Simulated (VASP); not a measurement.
# MnBi2Te4 (R-3m) in VASP: single point with PBEsol

Aim: the single point of MnBi2Te4 with PBEsol.

Program: VASP 6.6.1. These are calculated values, not measurements. Logs are shortened: lines on timing, memory, paths and dates and some standing lists are left out, and cuts for length are marked.

## (1) The cell of the first run

The structure is trigonal, space group R-3m (No. 166). The conventional cell has a = 4.334 Å, b = 4.334 Å, c = 40.910 Å, α = 90.00°, β = 90.00°, γ = 120.00°. Mn (site symmetry -3m) has 6 Te at 2.97 Å within 3.9 Å. Within 4.0 Å of Bi (site symmetry 3m) lie 6 Te at 3.03 to 3.30 Å. Te (site symmetry 3m) has 3 Bi at 3.03 Å and 3 Te at 3.70 Å within 4.0 Å. Within 4.1 Å of Te (site symmetry 3m) lie 3 Mn at 2.97 Å and 3 Bi at 3.30 Å and 3 Te at 4.05 Å.

## (2) Single point, PBEsol, collinear spin, ferromagnetic start

File INCAR:

```
ALGO = Normal ; EDIFF = 1E-7
ENCUT = 520 ; GGA = PS
ISIF = 2 ; ISMEAR = -1
ISPIN = 2 ; KPAR = 4
LASPH = T ; LCHARG = F
LMAXMIX = 4 ; LORBIT = 11
LREAL = F ; LWAVE = F
MAGMOM = 4.5 0 0 0 0 0 0 ; NBANDS = 46
NELM = 150 ; PREC = Accurate
SIGMA = 0.1
```

File KPOINTS:

```
k-points
0
Gamma
  8 8 8
```

File POSCAR:

```
MnBi2Te4
1.0
    2.1668500000      1.2510314308     13.6367666667
   -2.1668500000      1.2510314308     13.6367666667
    0.0000000000     -2.5020628616     13.6367666667
Mn Bi Te
1 2 4
Direct
    0.0000000000      0.0000000000      0.0000000000
    0.4249000000      0.4249000000      0.4249000000
    0.5751000000      0.5751000000      0.5751000000
    0.1333000000      0.1333000000      0.1333000000
    0.8667000000      0.8667000000      0.8667000000
    0.2944000000      0.2944000000      0.2944000000
    0.7056000000      0.7056000000      0.7056000000
```

Potentials or basis: VASP PAW PBE potentials, release 64 (Mn_pv, Bi_d, Te).

Launch:

```sh
$ cat potpaw_PBE.64/Mn_pv/POTCAR potpaw_PBE.64/Bi_d/POTCAR potpaw_PBE.64/Te/POTCAR > POTCAR
$ mpirun -np 4 vasp_std > vasp.out
```

OUTCAR:

```text
EDIFF = 1E-7
   ENCUT = 520
   GGA = PS
   ISIF = 2
   ISMEAR = -1
   ISPIN = 2
   LASPH = T
   LORBIT = 11
   LREAL = F
   NELM = 150
   PREC = Accurate

 ion  position               nearest neighbor table
   1  0.000  0.000  0.000-   7 2.97   7 2.97   6 2.97   6 2.97   7 2.97   6 2.97
   2  0.425  0.425  0.425-   4 3.03   4 3.03   4 3.03   7 3.30   7 3.30   7 3.30
   3  0.575  0.575  0.575-   5 3.03   5 3.03   5 3.03   6 3.30   6 3.30   6 3.30
   4  0.133  0.133  0.133-   2 3.03   2 3.03   2 3.03
   5  0.867  0.867  0.867-   3 3.03   3 3.03   3 3.03
   6  0.294  0.294  0.294-   1 2.97   1 2.97   1 2.97   3 3.30   3 3.30   3 3.30
   7  0.706  0.706  0.706-   1 2.97   1 2.97   1 2.97   2 3.30   2 3.30   2 3.30

  LATTYP: Found a trigonal (rhomboedric) cell.
 ALAT       =    13.8644049164
 COS(alpha) =     0.9511476764

  Lattice vectors:

 A1 = (   2.1668500000,   1.2510314308,  13.6367666667)
 A2 = (  -2.1668500000,   1.2510314308,  13.6367666667)
 A3 = (   0.0000000000,  -2.5020628616,  13.6367666667)

Analysis of symmetry for initial positions (statically):
=====================================================================
 Subroutine PRICEL returns:
 Original cell was already a primitive cell.

 Routine SETGRP: Setting up the symmetry group for a
 trigonal (rhombohedral) supercell.

 Subroutine GETGRP returns: Found 12 space group operations
 (whereof 12 operations were pure point group operations)
 out of a pool of 12 trial point group operations.

The static configuration has the point symmetry D_3d.

Analysis of symmetry for dynamics (positions and initial velocities):
=====================================================================
 Subroutine PRICEL returns:
 Original cell was already a primitive cell.

 Routine SETGRP: Setting up the symmetry group for a
 trigonal (rhombohedral) supercell.

 Subroutine GETGRP returns: Found 12 space group operations
 (whereof 12 operations were pure point group operations)
 out of a pool of 12 trial point group operations.

The dynamic configuration has the point symmetry D_3d.

Analysis of structural, dynamic, and magnetic symmetry:
=====================================================================
 Subroutine PRICEL returns:
 Original cell was already a primitive cell.

 Routine SETGRP: Setting up the symmetry group for a
 trigonal (rhombohedral) supercell.

 Subroutine GETGRP returns: Found 12 space group operations
 (whereof 12 operations were pure point group operations)
 out of a pool of 12 trial point group operations.

The overall configuration has the point symmetry D_3d.

 Subroutine INISYM returns: Found 12 space group operations
 (whereof 12 operations are pure point group operations),
 and found     1 'primitive' translations

----------------------------------------------------------------------------------------

                                     Primitive cell

  volume of cell :     221.7991

  direct lattice vectors                    reciprocal lattice vectors
     2.166850000  1.251031431 13.636766667     0.230749706  0.133223405  0.024443722
    -2.166850000  1.251031431 13.636766667    -0.230749706  0.133223405  0.024443722
     0.000000000 -2.502062862 13.636766667     0.000000000 -0.266446810  0.024443722

  length of vectors
    13.864404916 13.864404916 13.864404916     0.267565689  0.267565689  0.267565689

  position of ions in fractional coordinates (direct lattice)
     0.000000000  0.000000000  0.000000000
     0.424900000  0.424900000  0.424900000
     0.575100000  0.575100000  0.575100000
     0.133300000  0.133300000  0.133300000
     0.866700000  0.866700000  0.866700000
     0.294400000  0.294400000  0.294400000
     0.705600000  0.705600000  0.705600000

  ion indices of the primitive-cell ions
   primitive index   ion index
                 1           1
                 2           2
                 3           3
                 4           4
                 5           5
                 6           6
                 7           7

[... 52 lines left out ...]
 [... further k-points ...]
   k-points           NKPTS =     65   k-points in BZ     NKDIM =     65   number of bands    NBANDS=     46
   number of dos      NEDOS =    301   number of ions     NIONS =      7
   total plane-waves  NPLWV = ******
   dimension x,y,z NGX =   108 NGY =  108 NGZ =  108
   dimension x,y,z NGXF=   216 NGYF=  216 NGZF=  216
   ions per type =               1   2   4
   NGX,Y,Z   is equivalent  to a cutoff of  12.95, 12.95, 12.95 a.u.
   NGXF,Y,Z  is equivalent  to a cutoff of  25.90, 25.90, 25.90 a.u.
 SYSTEM =  unknown system
   PREC   = accura    normal or accurate (medium, high low for compatibility)
   ISTART =      0    job   : 0-new  1-cont  2-samecut
   ICHARG =      2    charge: 1-file 2-atom 10-const
   ISPIN  =      2    spin polarized calculation?
   LNONCOLLINEAR =      F non collinear calculations
   LSORBIT =      F    spin-orbit coupling
   LASPH  =      T    aspherical Exc in radial PAW
   ENCUT  =  520.0 eV  38.22 Ry    6.18 a.u.  25.78 25.78 25.78*2*pi/ulx,y,z
   NELM   =    150;   NELMIN=  2; NELMDL= -5     # of ELM steps
   EDIFF  = 0.1E-06   stopping-criterion for ELM
   LREAL  =      F    real-space projection
   EDIFFG = 0.1E-05   stopping-criterion for IOM
   NSW    =      0    number of steps for IOM
   IBRION =     -1    ionic relax: 0-MD 1-quasi-New 2-CG
   NFREE  =      0    steps in history (QN), initial steepest desc. (CG)
   ISIF   =      2    stress and relaxation
   ISYM   =      2    0-nonsym 1-usesym 2-fastsym
   POTIM  = 0.5000    time-step for ionic-motion
   TEBEG  =    0.0;   TEEND  =   0.0 temperature during run
   PSTRESS=    0.0 pullay stress
   NELECT =      67.0000    total number of electrons
   NUPDOWN=      -1.0000    fix difference up-down
   EMIN   =  10.00;   EMAX   =-10.00  energy-range for DOS
   EFERMI =   0.00;   METHOD = LEGACY
   ISMEAR =    -1;   SIGMA  =   0.10  broadening in eV -4-tet -1-fermi 0-gaus
   EFERMI_NEDOS =   21; number of points for ismear=-14 and -15
   IALGO  =     38    algorithm
   IMIX   =      4    mixing-type and parameters
     AMIX     =   0.40;   BMIX     =  1.00
     AMIX_MAG =   1.60;   BMIX_MAG =  1.00
  volume/ion in A,a.u.               =      31.69       213.82
  Fermi-wavevector in a.u.,A,eV,Ry     =   1.098449  2.075767 16.416653  1.206590
  Thomas-Fermi vector in A             =   2.234827
   LORBIT       =     11    0 simple, 1 ext, 2 COOP (PROOUT), +10 PAW based schemes
   GGA     = PS    functional components
   LHFCALC =     F    Hartree Fock is set to
   AEXX    =    0.0000 exact exchange contribution
   IVDW    =     0    specifies the selected vdW correction
   LEPSILON=     F    determine dielectric tensor
   LRPA    =     F    only Hartree local field effects (RPA)
 spin polarized calculation
  energy-cutoff  :      520.00
  volume of cell :      221.80
 maximum number of plane-waves:      6000
 NGX is ok and might be reduce to   108
   NGX = 51   NGY = 51   NGZ = 51

 number of electron      67.0000004 magnetization       4.9870221

 Free energy of the ion-electron system (eV)
  ---------------------------------------------------
  ext. energy  EPLUGINS =         0.00000000
  ---------------------------------------------------
  free energy    TOTEN  =       -33.29662096 eV

  energy without entropy =      -33.28525386  energy(sigma->0) =      -33.29093741

 E-fermi :   6.2611     XC(G=0):  -9.5793

 val. band max:        6.0607572974   @ k =   0.0000   0.0000   0.0000
 cond. band min:       6.4647541006   @ k =   0.0000   0.0000   0.0000
 fundamental gap:      0.4039968032
 Fermi energy:         6.2610602077

 spin component 1

 k-point     1 :       0.0000    0.0000    0.0000
  band No.  band energies     occupation
      1     -44.3366      1.00000
      2     -44.3366      1.00000
      3     -44.3311      1.00000
      4     -17.1835      1.00000
      5     -17.1835      1.00000
      6     -17.1834      1.00000
[... 1141 lines left out ...]
     44      10.3276      0.00000
     45      10.5643      0.00000

 [... further k-points ...]

 spin component 2

 k-point     1 :       0.0000    0.0000    0.0000
  band No.  band energies     occupation
      1     -39.8884      1.00000
      2     -39.8884      1.00000
      3     -39.8737      1.00000
      4     -17.1725      1.00000
      5     -17.1725      1.00000
      6     -17.1725      1.00000
[... 1141 lines left out ...]
     44      10.5287      0.00000
     45      11.0843      0.00000

 [... further k-points ...]

 [bands above 45 left out]

------------------------ aborting loop because EDIFF is reached ----------------------------------------

  FORCE on cell =-STRESS in cart. coord.  units (eV):
  Direction    XX          YY          ZZ          XY          YZ          ZX
  --------------------------------------------------------------------------------------
  -------------------------------------------------------------------------------------
  Total       -2.1082856     -2.1082856     -2.2711069     -0.0000000     -0.0000000      0.0000000
  in kB      -15.2293126    -15.2293126    -16.4054607     -0.0000000     -0.0000000      0.0000000
  external PRESSURE =     -15.6213620 kB  Pullay stress =       0.0000000 kB

 VOLUME and BASIS-vectors are now :
 -----------------------------------------------------------------------------
  energy-cutoff  :      520.00
  volume of cell :      221.80
      direct lattice vectors                 reciprocal lattice vectors
     2.166850000  1.251031431 13.636766667     0.230749706  0.133223405  0.024443722
    -2.166850000  1.251031431 13.636766667    -0.230749706  0.133223405  0.024443722
     0.000000000 -2.502062862 13.636766667     0.000000000 -0.266446810  0.024443722

 POSITION                                       TOTAL-FORCE (eV/Angst)
 -----------------------------------------------------------------------------------
      0.00000      0.00000      0.00000         0.000000     -0.000000     -0.000000
      0.00000      0.00000     17.38279         0.000000      0.000000     -0.310060
      0.00000      0.00000     23.52751         0.000000     -0.000000      0.310060
      0.00000      0.00000      5.45334         0.000000      0.000000      0.114586
      0.00000      0.00000     35.45696         0.000000     -0.000000     -0.114586
      0.00000      0.00000     12.04399         0.000000      0.000000      0.295783
      0.00000      0.00000     28.86631         0.000000     -0.000000     -0.295783
 -----------------------------------------------------------------------------------
    total drift:                                0.000000     -0.000000      0.000000

  FREE ENERGIE OF THE ION-ELECTRON SYSTEM (eV)
  ---------------------------------------------------
  free  energy   TOTEN  =       -33.2966209599 eV

  energy  without entropy=      -33.2852538606  energy(sigma->0) =      -33.29093741

 total charge

# of ion       s       p       d       tot
------------------------------------------
    1        0.229   6.139   4.906  11.274
    2        1.591   1.142   9.947  12.680
    3        1.591   1.142   9.947  12.680
    4        1.406   1.915   0.026   3.347
    5        1.406   1.915   0.026   3.347
    6        1.373   1.979   0.024   3.376
    7        1.373   1.979   0.024   3.376
--------------------------------------------------
tot          8.969  16.211  24.900  50.080

 magnetization (x)

# of ion       s       p       d       tot
------------------------------------------
    1        0.044   0.030   4.158   4.233
    2        0.005   0.034   0.003   0.041
    3        0.005   0.034   0.003   0.041
    4        0.003   0.035   0.001   0.040
    5        0.003   0.035   0.001   0.040
    6        0.011   0.008   0.006   0.025
    7        0.011   0.008   0.006   0.025
--------------------------------------------------
tot          0.082   0.184   4.177   4.443
```

It took 57 min on 4 MPI ranks of Intel Xeon 6975P-C (Granite Rapids), shared host; peak memory 3.7 GiB.

What came out:

```
Free energy                                           : -33.2966 eV
Pressure                                              : -1.6 GPa
Largest force                                         : 0.310 eV/Å
Band gap on the k mesh                                : 0.40 eV
Net moment                                            : 4.99 μB per cell
Site moments                                          : Mn +4.23; Bi +0.04; Te +0.04, +0.03 (each value once) μB
Valence electrons inside the program's atomic spheres : Mn 11.27; Bi 12.68; Te 3.35, 3.38 (each value once)
```

Forces on the atoms (eV/Å):
```
Mn   0.000  0.000  0.000
Bi   0.000  0.000 -0.310
Bi   0.000  0.000  0.310
Te   0.000  0.000  0.115
Te   0.000  0.000 -0.115
Te   0.000  0.000  0.296
Te   0.000  0.000 -0.296
```

Stress tensor (GPa, compression positive):
```
-1.52  0.00  0.00
 0.00 -1.52  0.00
 0.00  0.00 -1.64
```

Caveat: the PAW data sets were made with another functional, which shifts forces and pressure a little; spin-orbit coupling is left out, which moves the levels of the heavy elements; a cell with one magnetic atom can't hold antiferromagnetic order, which such compounds often take. A k mesh can miss the band edges.
